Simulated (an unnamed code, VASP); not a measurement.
# Te2Pd (Merenskyite): VASP beside the unnamed code, part 2 of 3

Wanted: the spread between two codes on one cell, functional and k mesh. The cell is taken from a series of VASP runs on this material, whose earlier steps may have relaxed, scaled or displaced it; both programs get it as it stands.

VASP 6.6.1 and the unnamed code.

So far: Starting point; the unnamed code: zone-centre phonons, LDA.

**3. VASP: zone-centre phonons, LDA**

Level of this step: LDA; plane waves and PAW (Te, Pd) (VASP).

The same cell, functional (in two slightly different forms), mesh and smearing now go to VASP, with its own data sets and cutoff.

Lines of VASP's logs that name or quote its potential files are left out.

Input file INCAR:

```
SYSTEM = Te2Pd
PREC = Accurate
ENCUT = 450
EDIFF = 1E-08
NELM = 100
ISMEAR = 1
SIGMA = 0.15
LREAL = .FALSE.
ALGO = Normal
GGA = CA
NBANDS = 17
LORBIT = 11
LWAVE = .FALSE.
LCHARG = .FALSE.
KPAR = 2
IBRION = 8
ISIF = 2
```

Input file POSCAR:

```
Te2Pd
1.0
    4.0365000000      0.0000000000      0.0000000000
   -2.0182500000      3.4957115424      0.0000000000
    0.0000000000      0.0000000000      5.1262000000
Te Pd
2 1
Direct
    0.6666666667      0.3333333333      0.7374261972
    0.3333333333      0.6666666667      0.2625738028
    0.0000000000      0.0000000000      0.0000000000
```

Input file KPOINTS:

```
Automatic mesh
0
Gamma
10 10 8
0 0 0
```

The projector-augmented-wave data sets are Te and Pd (LDA family, release 64).

The run is started by

```bash
> mpirun -np 2 vasp_std
```

Numbers of over 12 decimals in the logs are rounded to 6 here.

The log of the run:

```text
[banner, memory and clock lines left out]
running    2 mpi-ranks, on    1 nodes
 distrk:  each k-point on    1 cores,    2 groups
 distr:  one band on    1 cores,    1 groups

 POSCAR found type information on POSCAR TePd
 POSCAR found :  2 types and       3 ions
 LDA part: xc-table for (Slater(with rela. corr.)+CA(PZ))
 , standard interpolation
 POSCAR, INCAR and KPOINTS ok, starting setup
 FFT: planning ... GRIDC
 FFT: planning ... GRID_SOFT
 FFT: planning ... GRID
 WAVECAR not read
 entering main loop
       N       E                     dE             d eps       ncg     rms          rms(c)
DAV:   1     0.964608837697E+02    0.96461E+02   -0.84568E+03  3196   0.975E+02
DAV:   2    -0.115045418893E+02   -0.10797E+03   -0.10536E+03  3968   0.197E+02
DAV:   3    -0.154697435364E+02   -0.39652E+01   -0.39296E+01  3752   0.395E+01
DAV:   4    -0.155269347818E+02   -0.57191E-01   -0.57167E-01  4431   0.504E+00
DAV:   5    -0.155279999549E+02   -0.10652E-02   -0.10651E-02  3958   0.584E-01    0.117E+01
DAV:   6    -0.153547372358E+02    0.17326E+00   -0.13141E+00  3355   0.114E+01    0.726E+00
DAV:   7    -0.152888531749E+02    0.65884E-01   -0.58784E-01  3320   0.886E+00    0.350E+00
DAV:   8    -0.152416719336E+02    0.47181E-01   -0.15979E-01  3431   0.408E+00    0.808E-01
DAV:   9    -0.152415325761E+02    0.13936E-03   -0.68263E-03  3834   0.559E-01    0.496E-01
DAV:  10    -0.152412209835E+02    0.31159E-03   -0.18057E-03  3538   0.305E-01    0.102E-01
DAV:  11    -0.152411861529E+02    0.34831E-04   -0.19822E-04  3433   0.953E-02    0.398E-02
DAV:  12    -0.152411863742E+02   -0.22137E-06   -0.13034E-05  4039   0.222E-02    0.166E-02
DAV:  13    -0.152411859801E+02    0.39415E-06   -0.42773E-06  3575   0.178E-02    0.967E-03
DAV:  14    -0.152411859368E+02    0.43263E-07   -0.52892E-07  3574   0.702E-03    0.291E-03
DAV:  15    -0.152411859391E+02   -0.22262E-08   -0.41961E-08  3750   0.187E-03
   1 F= -.15241186E+02 E0= -.15240778E+02  d E =-.122347E-02
 Linear response reoptimize wavefunctions to high precision
DAV:   1    -0.152411859369E+02    0.21439E-08   -0.42092E-09  2818   0.646E-04
DAV:   2    -0.152411859370E+02   -0.75261E-10   -0.34004E-10  1752   0.127E-04
 Linear response DOF=           4
 Linear response progress:
  Degree of freedom:   1/  4
       N       E                     dE             d eps       ncg     rms          rms(c)
RMM:   1    -0.447790789338E-01   -0.44779E-01    0.32435E-02 33783   0.107E+00
RMM:   2    -0.439798046864E-01    0.79927E-03   -0.14788E-03 21404   0.228E-01    0.810E-02
RMM:   3    -0.438961350379E-01    0.83670E-04   -0.54584E-05 22571   0.473E-02    0.529E-02
RMM:   4    -0.438228149830E-01    0.73320E-04   -0.16390E-05 23602   0.236E-02    0.750E-03
RMM:   5    -0.438216129794E-01    0.12020E-05   -0.47312E-07 23937   0.457E-03    0.425E-03
RMM:   6    -0.438218891127E-01   -0.27613E-06   -0.20924E-07 24158   0.176E-03    0.114E-03
RMM:   7    -0.438215273715E-01    0.36174E-06   -0.11384E-07 24597   0.406E-04    0.495E-04
RMM:   8    -0.438211969179E-01    0.33045E-06    0.51296E-08 24682   0.154E-04    0.806E-05
RMM:   9    -0.438211567761E-01    0.40142E-07   -0.29272E-09 24842   0.920E-05    0.398E-05
RMM:  10    -0.438211119983E-01    0.44778E-07   -0.30181E-09 24977   0.681E-05    0.980E-06
RMM:  11    -0.438211288860E-01   -0.16888E-07   -0.20384E-08 25869   0.557E-05    0.227E-06
RMM:  12    -0.438211244505E-01    0.44356E-08   -0.16815E-09 23115   0.528E-05    0.511E-07
 first order change of Fermi-energy  -0.10148E-04
 force on displaced ion       1 direction 1 :  -3.510  -0.001   0.000
 Linear response progress:
  Degree of freedom:   2/  4
       N       E                     dE             d eps       ncg     rms          rms(c)
RMM:   1    -0.559156034022E-01   -0.55916E-01    0.35100E-02  7642   0.106E+00
RMM:   2    -0.541019054714E-01    0.18137E-02   -0.15499E-03  4983   0.237E-01    0.122E-01
RMM:   3    -0.540190316477E-01    0.82874E-04   -0.20026E-04  5305   0.924E-02    0.861E-02
RMM:   4    -0.539351605172E-01    0.83871E-04   -0.72712E-05  5291   0.552E-02    0.560E-02
RMM:   5    -0.538668950338E-01    0.68265E-04   -0.18048E-05  5452   0.259E-02    0.801E-03
RMM:   6    -0.538704484809E-01   -0.35534E-05   -0.76912E-07  5524   0.385E-03    0.526E-03
RMM:   7    -0.538713945492E-01   -0.94607E-06   -0.36533E-07  5544   0.203E-03    0.903E-04
RMM:   8    -0.538705808923E-01    0.81366E-06    0.56328E-08  5593   0.785E-04    0.519E-04
RMM:   9    -0.538702470366E-01    0.33386E-06   -0.29415E-10  5712   0.136E-04    0.824E-05
RMM:  10    -0.538703057426E-01   -0.58706E-07    0.39508E-09  5781   0.755E-05    0.524E-05
RMM:  11    -0.538702733342E-01    0.32408E-07   -0.62808E-08  5781   0.517E-05    0.114E-05
RMM:  12    -0.538702714924E-01    0.18418E-08   -0.10275E-08  5984   0.405E-05    0.597E-06
 first order change of Fermi-energy   0.53256E+00
 force on displaced ion       1 direction 3 :  -0.000  -0.000  -6.161
 Linear response progress:
  Degree of freedom:   3/  4
       N       E                     dE             d eps       ncg     rms          rms(c)
RMM:   1    -0.260941058337E+00   -0.26094E+00   -0.26857E-01 12894   0.338E+00
RMM:   2    -0.256709911917E+00    0.42311E-02   -0.61554E-03 11590   0.493E-01    0.148E-01
RMM:   3    -0.256928524564E+00   -0.21861E-03   -0.14799E-04 12514   0.879E-02    0.905E-02
RMM:   4    -0.257499499532E+00   -0.57097E-03   -0.26572E-04 12877   0.934E-02    0.137E-02
RMM:   5    -0.257435818451E+00    0.63681E-04   -0.65970E-06 13145   0.179E-02    0.779E-03
RMM:   6    -0.257407325357E+00    0.28493E-04   -0.34711E-06 12965   0.102E-02    0.135E-03
RMM:   7    -0.257406010713E+00    0.13146E-05   -0.42400E-07 13252   0.327E-03    0.120E-03
RMM:   8    -0.257398570062E+00    0.74407E-05   -0.27732E-07 13505   0.826E-04    0.589E-04
RMM:   9    -0.257392779341E+00    0.57907E-05   -0.82295E-08 13303   0.998E-04    0.748E-05
RMM:  10    -0.257392908697E+00   -0.12936E-06   -0.12186E-07 13699   0.250E-04    0.349E-05
RMM:  11    -0.257392979033E+00   -0.70336E-07   -0.35669E-08 13737   0.107E-04    0.156E-05
RMM:  12    -0.257393103313E+00   -0.12428E-06   -0.12791E-08 13865   0.936E-05    0.156E-06
RMM:  13    -0.257393093882E+00    0.94308E-08   -0.27302E-08 13744   0.770E-05    0.531E-07
 first order change of Fermi-energy  -0.44158E-04
 force on displaced ion       3 direction 1 :  -9.364   0.000   0.000
 Linear response progress:
  Degree of freedom:   4/  4
       N       E                     dE             d eps       ncg     rms          rms(c)
RMM:   1    -0.268604662410E+00   -0.26860E+00   -0.27251E-01  5451   0.338E+00
RMM:   2    -0.264241928222E+00    0.43627E-02   -0.61976E-03  4805   0.515E-01    0.158E-01
RMM:   3    -0.264353048456E+00   -0.11112E-03   -0.19921E-04  5179   0.996E-02    0.920E-02
RMM:   4    -0.264770137475E+00   -0.41709E-03   -0.34162E-04  5261   0.101E-01    0.162E-02
RMM:   5    -0.264715774564E+00    0.54363E-04   -0.13030E-05  5315   0.234E-02    0.860E-03
RMM:   6    -0.264700624183E+00    0.15150E-04   -0.25215E-06  5364   0.867E-03    0.210E-03
RMM:   7    -0.264700409812E+00    0.21437E-06   -0.61230E-07  5369   0.426E-03    0.122E-03
RMM:   8    -0.264691847904E+00    0.85619E-05   -0.72979E-08  5532   0.105E-03    0.573E-04
RMM:   9    -0.264685838306E+00    0.60096E-05   -0.46448E-08  5486   0.801E-04    0.101E-04
RMM:  10    -0.264685774788E+00    0.63518E-07   -0.70614E-08  5563   0.288E-04    0.305E-05
RMM:  11    -0.264685633951E+00    0.14084E-06   -0.81074E-08  5628   0.120E-04    0.109E-05
RMM:  12    -0.264685576296E+00    0.57655E-07   -0.49971E-08  5823   0.105E-04    0.598E-06
RMM:  13    -0.264685618810E+00   -0.42514E-07   -0.42906E-08  5564   0.969E-05    0.150E-06
RMM:  14    -0.264685616109E+00    0.27008E-08   -0.50500E-08  5237   0.891E-05    0.505E-07
 first order change of Fermi-energy  -0.19973E-03
 force on displaced ion       3 direction 3 :   0.000   0.000  -8.242
 Linear response finished
```

Parts of OUTCAR (step 3):

```text
ion  position               nearest neighbor table
   1  0.667  0.333  0.737-   3 2.69   3 2.69   3 2.69   2 3.37   2 3.37   2 3.37   2 3.56   2 3.56
                             2 3.56
   2  0.333  0.667  0.263-   3 2.69   3 2.69   3 2.69   1 3.37   1 3.37   1 3.37   1 3.56   1 3.56
                             1 3.56
   3  0.000  0.000  0.000-   1 2.69   2 2.69   1 2.69   2 2.69   1 2.69   2 2.69

  LATTYP: Found a hexagonal cell.
 ALAT       =     4.0365000000
 C/A-ratio  =     1.2699616004

 Subroutine GETGRP returns: Found 12 space group operations
 (whereof 12 operations were pure point group operations)

The static configuration has the point symmetry D_3d.

 Found     94 irreducible k-points:

   k-points           NKPTS =     94   k-points in BZ     NKDIM =     94   number of bands    NBANDS=     17

   dimension x,y,z NGX =    28 NGY =   28 NGZ =   36
   dimension x,y,z NGXF=    56 NGYF=   56 NGZF=   72

   ENCUT  =  450.0 eV  33.07 Ry    5.75 a.u.   6.98  6.98  8.87*2*pi/ulx,y,z

   NELECT =      22.0000    total number of electrons

 k-points in reciprocal lattice and weights: Automatic mesh
   0.00000000  0.00000000  0.00000000       0.001
   0.10000000 -0.00000000  0.00000000       0.007
   0.20000000 -0.00000000  0.00000000       0.007
   0.30000000  0.00000000  0.00000000       0.007
   0.40000000 -0.00000000  0.00000000       0.007
   0.50000000 -0.00000000  0.00000000       0.004
   0.10000000  0.10000000  0.00000000       0.007
   0.20000000  0.10000000  0.00000000       0.015
   0.30000000  0.10000000  0.00000000       0.015
[...]
0.40000000  0.20000000  0.50000000       0.007
   0.30000000  0.30000000  0.50000000       0.007

 average (electrostatic) potential at core
       1 -87.4542       2 -87.4542       3 -73.2894

  Total       -0.8962623     -0.8962623     -0.8355013      0.0000000      0.0000000      0.0000000
  in kB      -19.8522443    -19.8522443    -18.5063866      0.0000000      0.0000000      0.0000000
  external PRESSURE =     -19.4036251 kB  Pullay stress =       0.0000000 kB

  energy-cutoff  :      450.00
  volume of cell :       72.33
      direct lattice vectors                 reciprocal lattice vectors
     4.036500000  0.000000000  0.000000000     0.247739378  0.143032397  0.000000000
    -2.018250000  3.495711542  0.000000000     0.000000000  0.286064793  0.000000000
     0.000000000  0.000000000  5.126200000     0.000000000  0.000000000  0.195076275

 POSITION                                       TOTAL-FORCE (eV/Angst)
 -----------------------------------------------------------------------------------
      2.01825      1.16524      3.78019         0.000000      0.000000      0.001913
     -0.00000      2.33047      1.34601        -0.000000     -0.000000     -0.001913
      0.00000      0.00000      0.00000        -0.000000      0.000000      0.000000
 -----------------------------------------------------------------------------------
    total drift:                               -0.000000      0.000000      0.000000

 Eigenvectors and eigenvalues of the dynamical matrix
 ----------------------------------------------------

   1 f  =    5.520749 THz    34.687888 2PiTHz  184.152359 cm-1    22.831972 meV
             X         Y         Z           dx          dy          dz
      2.018250  1.165237  3.780194     0.000005    0.383702    0.000000
     -0.000000  2.330474  1.346006     0.000005    0.383702    0.000000
      0.000000  0.000000  0.000000    -0.000012   -0.839968   -0.000000

   2 f  =    5.520749 THz    34.687888 2PiTHz  184.152359 cm-1    22.831972 meV
             X         Y         Z           dx          dy          dz
      2.018250  1.165237  3.780194     0.383702   -0.000005   -0.000000
     -0.000000  2.330474  1.346006     0.383702   -0.000005    0.000000
      0.000000  0.000000  0.000000    -0.839968    0.000012    0.000000

   3 f  =    5.180123 THz    32.547674 2PiTHz  172.790311 cm-1    21.423259 meV
             X         Y         Z           dx          dy          dz
      2.018250  1.165237  3.780194     0.000000    0.000000   -0.383829
     -0.000000  2.330474  1.346006     0.000000    0.000000   -0.383829
      0.000000  0.000000  0.000000    -0.000000   -0.000000    0.839852

   4 f  =    3.961826 THz    24.892889 2PiTHz  132.152304 cm-1    16.384790 meV
             X         Y         Z           dx          dy          dz
      2.018250  1.165237  3.780194     0.000000    0.000000   -0.707107
     -0.000000  2.330474  1.346006    -0.000000   -0.000000    0.707107
      0.000000  0.000000  0.000000     0.000000   -0.000000    0.000000

   5 f  =    2.114859 THz    13.288050 2PiTHz   70.544098 cm-1     8.746349 meV
             X         Y         Z           dx          dy          dz
      2.018250  1.165237  3.780194    -0.000003    0.707107    0.000000
     -0.000000  2.330474  1.346006     0.000003   -0.707107   -0.000000
      0.000000  0.000000  0.000000     0.000000   -0.000000    0.000000

   6 f  =    2.114859 THz    13.288050 2PiTHz   70.544098 cm-1     8.746349 meV
             X         Y         Z           dx          dy          dz
      2.018250  1.165237  3.780194     0.707107    0.000003   -0.000000
     -0.000000  2.330474  1.346006    -0.707107   -0.000003    0.000000
      0.000000  0.000000  0.000000    -0.000000   -0.000000    0.000000

   7 f/i=    0.001012 THz     0.006360 2PiTHz    0.033762 cm-1     0.004186 meV
             X         Y         Z           dx          dy          dz
      2.018250  1.165237  3.780194    -0.129677   -0.579618    0.000000
     -0.000000  2.330474  1.346006    -0.129677   -0.579618    0.000000
      0.000000  0.000000  0.000000    -0.118474   -0.529545    0.000000

   8 f/i=    0.001012 THz     0.006360 2PiTHz    0.033762 cm-1     0.004186 meV
             X         Y         Z           dx          dy          dz
      2.018250  1.165237  3.780194     0.579618   -0.129677    0.000000
     -0.000000  2.330474  1.346006     0.579618   -0.129677    0.000000
      0.000000  0.000000  0.000000     0.529545   -0.118474    0.000000

   9 f/i=    0.002058 THz     0.012932 2PiTHz    0.068652 cm-1     0.008512 meV
             X         Y         Z           dx          dy          dz
      2.018250  1.165237  3.780194    -0.000000    0.000000    0.593865
     -0.000000  2.330474  1.346006    -0.000000    0.000000    0.593865
      0.000000  0.000000  0.000000    -0.000000    0.000000    0.542816

 ELASTIC MODULI CONTR FROM IONIC RELAXATION (kBar)
 Direction    XX          YY          ZZ          XY          YZ          ZX
 --------------------------------------------------------------------------------
 XX        -485.9595    -90.6974   -288.8463      0.0000    306.7848     -0.0000
 YY         -90.6974   -485.9595   -288.8463      0.0000   -306.7848     -0.0000
 ZZ        -288.8463   -288.8463   -289.3651      0.0000      0.0000     -0.0000
 XY           0.0000      0.0000      0.0000   -197.6310      0.0000    229.6646
 YZ         306.7848   -306.7848      0.0000      0.0000   -476.2256     -0.0000
 ZX          -0.0000     -0.0000     -0.0000    229.6646     -0.0000   -266.8905
 --------------------------------------------------------------------------------
```

Energies printed during the response cycles are not total energies of the cell.

**4. Differences**

Known differences besides the potentials themselves: the two LDA forms differ slightly; the data sets hold 50 valence electrons in the unnamed code (default PAW (the set named soft_2) files) and 22 in VASP; the cutoff is 420 eV in the unnamed code and 450 eV in VASP; VASP's log shows a relativistic correction to its local exchange, the unnamed code's none. Total energies have different zeros and are not compared.

The two programs side by side:

| quantity | unnamed code | VASP | difference |
| --- | --- | --- | --- |
| optical mode 1 to 2 (cm⁻¹) | 70.7 | 70.5 | +0.28 % |
| optical mode 3 (cm⁻¹) | 131.6 | 132.2 | -0.46 % |
| optical mode 4 (cm⁻¹) | 172.9 | 172.8 | +0.08 % |
| optical mode 5 to 6 (cm⁻¹) | 184.0 | 184.2 | -0.09 % |

Modes are paired by rising frequency and degeneracy, not by their patterns, so a pair may still set unlike modes beside each other.

(Part 2 of 3 ends here.)

[Lines on the potential files, build, host, timing and source positions are cut from VASP's logs without a mark.]

[Logs are printed without paths, hosts, clocks, repeated set-up lines and the standing remarks that a program may print on its own settings, such as how far it seeks lower states.]

[Hosts, paths, dates, database ids (printed as entryN), source tags and the programs' standing remarks are cut or masked in the printed files.]
